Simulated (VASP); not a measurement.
# K3NaH4 (Pm-3m) in VASP: notebook

Runs on K3NaH4. Level: r2SCAN. Tasks: single point, relaxation of cell and atoms.

All numbers are computed with VASP 6.6.1; they aren't measurements. Logs are shortened: lines on timing, memory, paths and dates and some standing lists are left out, and cuts for length are marked.

## Step 1: The structure

It takes space group Pm-3m (No. 221, cubic). The conventional cell has a = 4.917 Å, b = 4.917 Å, c = 4.917 Å, α = 90.00°, β = 90.00°, γ = 90.00°. K (site symmetry 4/mmm) is surrounded by 6 H at 2.46 Å. Na (site symmetry m-3m) is surrounded by 6 H at 2.46 Å. Around H (site symmetry m-3m) lie 6 K at 2.46 Å. Around H (site symmetry 4/mmm) lie 4 K at 2.46 Å and 2 Na at 2.46 Å.

The cell comes from a database or a generator and needn't be the stable form of this composition.

## Step 2: Single point, r2SCAN

POSCAR

```
K3NaH4
1.0
    4.9165100991      0.0000000000      0.0000000000
    0.0000000000      4.9165100991      0.0000000000
    0.0000000000      0.0000000000      4.9165100991
K Na H
3 1 4
Direct
    0.0000000000      0.0000000000      0.5000000000
    0.0000000000      0.5000000000      0.0000000000
    0.5000000000      0.0000000000      0.0000000000
    0.5000000000      0.5000000000      0.5000000000
    0.0000000000      0.0000000000      0.0000000000
    0.5000000000      0.5000000000      0.0000000000
    0.5000000000      0.0000000000      0.5000000000
    0.0000000000      0.5000000000      0.5000000000
```

INCAR.step1

```
ALGO     = Normal         # electronic algorithm
EDIFF    = 1E-4           # SCF threshold, eV
ENCUT    = 520            # plane-wave cutoff, eV
GGA      = PE             # functional
ISMEAR   = 0              # smearing method
LASPH    = T              # aspherical terms in the spheres
LCHARG   = F              # write CHGCAR
LREAL    = F              # projectors in reciprocal space
LWAVE    = T              # write WAVECAR
NBANDS   = 29             # bands
NELM     = 100            # most SCF steps
PREC     = Accurate       # precision mode
SIGMA    = 0.01           # smearing width, eV
```

INCAR.step2

```
ALGO     = Normal         # electronic algorithm
EDIFF    = 1E-6           # SCF threshold, eV
ENCUT    = 520            # plane-wave cutoff, eV
ISIF     = 2              # what is computed and relaxed
ISMEAR   = 0              # smearing method
ISTART   = 1            
LASPH    = T              # aspherical terms in the spheres
LCHARG   = T              # write CHGCAR
LELF     = T              # ELF
LMIXTAU  = T            
LREAL    = F              # projectors in reciprocal space
LVHAR    = T            
LWAVE    = F              # write WAVECAR
METAGGA  = R2SCAN         # meta-GGA
NBANDS   = 29             # bands
NELM     = 100            # most SCF steps
PREC     = Accurate       # precision mode
SIGMA    = 0.01           # smearing width, eV
```

KPOINTS

```
k-points
0
Gamma
  3 3 3
```

Potentials or basis: VASP PAW PBE potentials, release 64 (K_sv, Na_pv, H).

Run with:

```sh
cat potpaw_PBE.64/K_sv/POTCAR potpaw_PBE.64/Na_pv/POTCAR potpaw_PBE.64/H/POTCAR > POTCAR
cp INCAR.step1 INCAR
mpirun -np 1 vasp_std > vasp.out
cp INCAR.step2 INCAR
mpirun -np 1 vasp_std > vasp.out
```

OUTCAR:

```text
EDIFF = 1E-6
   ENCUT = 520
   ISIF = 2
   ISMEAR = 0
   ISTART = 1
   LASPH = T
   LREAL = F
   METAGGA = R2SCAN
   NELM = 100
   PREC = Accurate

 ion  position               nearest neighbor table
   1  0.000  0.000  0.500-   2 3.48   3 3.48   2 3.48   3 3.48   2 3.48   2 3.48   3 3.48   3 3.48

   2  0.000  0.500  0.000-   1 3.48   3 3.48   1 3.48   1 3.48   3 3.48   1 3.48   3 3.48   3 3.48

   3  0.500  0.000  0.000-   1 3.48   2 3.48   1 3.48   2 3.48   1 3.48   2 3.48   1 3.48   2 3.48

   4  0.500  0.500  0.500-
   5  0.000  0.000  0.000-
   6  0.500  0.500  0.000-
   7  0.500  0.000  0.500-
   8  0.000  0.500  0.500-

  LATTYP: Found a simple cubic cell.
 ALAT       =     4.9165100991

  Lattice vectors:

 A1 = (   4.9165100991,   0.0000000000,   0.0000000000)
 A2 = (   0.0000000000,   4.9165100991,   0.0000000000)
 A3 = (   0.0000000000,   0.0000000000,   4.9165100991)

Analysis of symmetry for initial positions (statically):
=====================================================================
 Subroutine PRICEL returns:
 Original cell was already a primitive cell.

 Routine SETGRP: Setting up the symmetry group for a
 simple cubic supercell.

 Subroutine GETGRP returns: Found 48 space group operations
 (whereof 48 operations were pure point group operations)
 out of a pool of 48 trial point group operations.

The static configuration has the point symmetry O_h .

Analysis of symmetry for dynamics (positions and initial velocities):
=====================================================================
 Subroutine PRICEL returns:
 Original cell was already a primitive cell.

 Routine SETGRP: Setting up the symmetry group for a
 simple cubic supercell.

 Subroutine GETGRP returns: Found 48 space group operations
 (whereof 48 operations were pure point group operations)
 out of a pool of 48 trial point group operations.

The dynamic configuration has the point symmetry O_h .

 Subroutine INISYM returns: Found 48 space group operations
 (whereof 48 operations are pure point group operations),
 and found     1 'primitive' translations

----------------------------------------------------------------------------------------

                                     Primitive cell

  volume of cell :     118.8422

  direct lattice vectors                    reciprocal lattice vectors
     4.916510099  0.000000000  0.000000000     0.203396308  0.000000000  0.000000000
     0.000000000  4.916510099  0.000000000     0.000000000  0.203396308  0.000000000
     0.000000000  0.000000000  4.916510099     0.000000000  0.000000000  0.203396308

  length of vectors
     4.916510099  4.916510099  4.916510099     0.203396308  0.203396308  0.203396308

  position of ions in fractional coordinates (direct lattice)
     0.000000000  0.000000000  0.500000000
     0.000000000  0.500000000  0.000000000
     0.500000000  0.000000000  0.000000000
     0.500000000  0.500000000  0.500000000
     0.000000000  0.000000000  0.000000000
     0.500000000  0.500000000  0.000000000
     0.500000000  0.000000000  0.500000000
     0.000000000  0.500000000  0.500000000

  ion indices of the primitive-cell ions
   primitive index   ion index
                 1           1
                 2           2
                 3           3
                 4           4
                 5           5
                 6           6
                 7           7
                 8           8

----------------------------------------------------------------------------------------

 KPOINTS: k-points

Automatic generation of k-mesh.
 Grid dimensions read from file:
 generate k-points for:    3    3    3

 Generating k-lattice:

  Cartesian coordinates                     Fractional coordinates (reciprocal lattice)
     0.067798769  0.000000000  0.000000000     0.333333333  0.000000000  0.000000000
     0.000000000  0.067798769  0.000000000     0.000000000  0.333333333  0.000000000
     0.000000000  0.000000000  0.067798769     0.000000000  0.000000000  0.333333333

  Length of vectors
     0.067798769  0.067798769  0.067798769

  Shift w.r.t. Gamma in fractional coordinates (k-lattice)
     0.000000000  0.000000000  0.000000000

 Subroutine IBZKPT returns following result:
 ===========================================

 Found      4 irreducible k-points:

 Following reciprocal coordinates:
            Coordinates               Weight
  0.000000  0.000000  0.000000      1.000000
  0.333333  0.000000  0.000000      6.000000
  0.333333  0.333333  0.000000     12.000000
  0.333333  0.333333  0.333333      8.000000
   k-points           NKPTS =      4   k-points in BZ     NKDIM =      4   number of bands    NBANDS=     29
   number of dos      NEDOS =    301   number of ions     NIONS =      8
   total plane-waves  NPLWV =  64000
   dimension x,y,z NGX =    40 NGY =   40 NGZ =   40
   dimension x,y,z NGXF=    80 NGYF=   80 NGZF=   80
   ions per type =               3   1   4
   NGX,Y,Z   is equivalent  to a cutoff of  13.53, 13.53, 13.53 a.u.
   NGXF,Y,Z  is equivalent  to a cutoff of  27.05, 27.05, 27.05 a.u.
 SYSTEM =  unknown system
   PREC   = accura    normal or accurate (medium, high low for compatibility)
   ISTART =      1    job   : 0-new  1-cont  2-samecut
   ICHARG =      0    charge: 1-file 2-atom 10-const
   ISPIN  =      1    spin polarized calculation?
   LNONCOLLINEAR =      F non collinear calculations
   LSORBIT =      F    spin-orbit coupling
   LASPH  =      T    aspherical Exc in radial PAW
   ENCUT  =  520.0 eV  38.22 Ry    6.18 a.u.   9.14  9.14  9.14*2*pi/ulx,y,z
   NELM   =    100;   NELMIN=  2; NELMDL=  0     # of ELM steps
   EDIFF  = 0.1E-05   stopping-criterion for ELM
   LREAL  =      F    real-space projection
   EDIFFG = 0.1E-04   stopping-criterion for IOM
   NSW    =      0    number of steps for IOM
   IBRION =     -1    ionic relax: 0-MD 1-quasi-New 2-CG
   NFREE  =      0    steps in history (QN), initial steepest desc. (CG)
   ISIF   =      2    stress and relaxation
   ISYM   =      2    0-nonsym 1-usesym 2-fastsym
   POTIM  = 0.5000    time-step for ionic-motion
   TEBEG  =    0.0;   TEEND  =   0.0 temperature during run
   PSTRESS=    0.0 pullay stress
   NELECT =      38.0000    total number of electrons
   NUPDOWN=      -1.0000    fix difference up-down
   EMIN   =  10.00;   EMAX   =-10.00  energy-range for DOS
   EFERMI =   0.00;   METHOD = LEGACY
   ISMEAR =     0;   SIGMA  =   0.01  broadening in eV -4-tet -1-fermi 0-gaus
   EFERMI_NEDOS =   21; number of points for ismear=-14 and -15
   IALGO  =     38    algorithm
   IMIX   =      4    mixing-type and parameters
     AMIX     =   0.40;   BMIX     =  1.00
     AMIX_MAG =   1.60;   BMIX_MAG =  1.00
  volume/ion in A,a.u.               =      14.86       100.25
  Fermi-wavevector in a.u.,A,eV,Ry     =   1.119470  2.115491 17.050997  1.253213
  Thomas-Fermi vector in A             =   2.256109
   LORBIT       =      0    0 simple, 1 ext, 2 COOP (PROOUT), +10 PAW based schemes
   METAGGA = R2SCAN    functional components
   LHFCALC =     F    Hartree Fock is set to
   AEXX    =    0.0000 exact exchange contribution
   IVDW    =     0    specifies the selected vdW correction
   LEPSILON=     F    determine dielectric tensor
   LRPA    =     F    only Hartree local field effects (RPA)
 non-spin polarized calculation
 Gauss-broadening in eV      SIGMA  =   0.01
  energy-cutoff  :      520.00
  volume of cell :      118.84
 maximum number of plane-waves:      3217
 NGX is ok and might be reduce to    40
   NGX = 19   NGY = 19   NGZ = 19

 number of electron      38.0000010 magnetization

 Free energy of the ion-electron system (eV)
  ---------------------------------------------------
  ext. energy  EPLUGINS =         0.00000000
  ---------------------------------------------------
  free energy    TOTEN  =       -36.30492742 eV

  energy without entropy =      -36.30492742  energy(sigma->0) =      -36.30492742

 E-fermi :  -0.4381     XC(G=0):  -8.9008

 val. band max:       -0.5588186564   @ k =   0.3333   0.3333   0.3333
 cond. band min:       2.8492837848   @ k =   0.3333   0.3333   0.3333
 fundamental gap:      3.4081024412
 Fermi energy:        -0.4380951030

 k-point     1 :       0.0000    0.0000    0.0000
  band No.  band energies     occupation
      1     -30.4257      2.00000
      2     -30.2522      2.00000
      3     -30.2522      2.00000
      4     -24.2437      2.00000
      5     -24.2437      2.00000
      6     -24.2437      2.00000
[... 21 lines left out ...]
     28       9.2030      0.00000
     29      10.1392      0.00000

 k-point     2 :       0.3333    0.0000    0.0000
  band No.  band energies     occupation
      1     -30.3886      2.00000
      2     -30.2884      2.00000
      3     -30.2511      2.00000
      4     -24.2444      2.00000
      5     -24.2436      2.00000
      6     -24.2436      2.00000
[... 21 lines left out ...]
     28       8.6001      0.00000
     29       9.0961      0.00000

 k-point     3 :       0.3333    0.3333    0.0000
  band No.  band energies     occupation
      1     -30.3574      2.00000
      2     -30.2940      2.00000
      3     -30.2739      2.00000
      4     -24.2447      2.00000
      5     -24.2445      2.00000
      6     -24.2435      2.00000
[... 21 lines left out ...]
     28       8.6805      0.00000
     29       8.9771      0.00000

 k-point     4 :       0.3333    0.3333    0.3333
  band No.  band energies     occupation
      1     -30.3363      2.00000
      2     -30.2927      2.00000
      3     -30.2927      2.00000
      4     -24.2449      2.00000
      5     -24.2449      2.00000
      6     -24.2446      2.00000
[... 21 lines left out ...]
     28       8.6724      0.00000
     29       8.6729      0.00000

------------------------ aborting loop because EDIFF is reached ----------------------------------------

  FORCE on cell =-STRESS in cart. coord.  units (eV):
  Direction    XX          YY          ZZ          XY          YZ          ZX
  --------------------------------------------------------------------------------------
  -------------------------------------------------------------------------------------
  Total        7.3610003      7.3610003      7.3610003     -0.0000000     -0.0000000      0.0000000
  in kB       99.2376824     99.2376824     99.2376824     -0.0000000     -0.0000000      0.0000000
  external PRESSURE =      99.2376824 kB  Pullay stress =       0.0000000 kB

 VOLUME and BASIS-vectors are now :
 -----------------------------------------------------------------------------
  energy-cutoff  :      520.00
  volume of cell :      118.84
      direct lattice vectors                 reciprocal lattice vectors
     4.916510099  0.000000000  0.000000000     0.203396308  0.000000000  0.000000000
     0.000000000  4.916510099  0.000000000     0.000000000  0.203396308  0.000000000
     0.000000000  0.000000000  4.916510099     0.000000000  0.000000000  0.203396308

 POSITION                                       TOTAL-FORCE (eV/Angst)
 -----------------------------------------------------------------------------------
      0.00000      0.00000      2.45826         0.000000      0.000000      0.000000
      0.00000      2.45826      0.00000         0.000000      0.000000      0.000000
      2.45826      0.00000      0.00000         0.000000      0.000000      0.000000
      2.45826      2.45826      2.45826         0.000000      0.000000      0.000000
      0.00000      0.00000      0.00000         0.000000      0.000000      0.000000
      2.45826      2.45826      0.00000         0.000000      0.000000      0.000000
      2.45826      0.00000      2.45826         0.000000      0.000000      0.000000
      0.00000      2.45826      2.45826         0.000000      0.000000      0.000000
 -----------------------------------------------------------------------------------
    total drift:                               -0.000000      0.000000     -0.000000

  FREE ENERGIE OF THE ION-ELECTRON SYSTEM (eV)
  ---------------------------------------------------
  free  energy   TOTEN  =       -36.3049274192 eV

  energy  without entropy=      -36.3049274192  energy(sigma->0) =      -36.30492742
```

Wall time 55 s (1 thread of Intel Xeon Platinum 8375C at 2.90GHz (Ice Lake), shared host); peak memory 0.26 GiB.

Results:

```yaml
Free_energy: -36.3049 eV
Pressure: 9.9 GPa
Band_gap_on_the_k_mesh: 3.41 eV, direct
```

Caveat: the k mesh is coarse (spacing up to 0.43 Å⁻¹), so the values aren't converged; the PAW data sets were made with another functional, which shifts forces and pressure a little; an odd mesh through Γ misses points on the zone boundary, where band edges often lie.

[end of part 1 of 2]
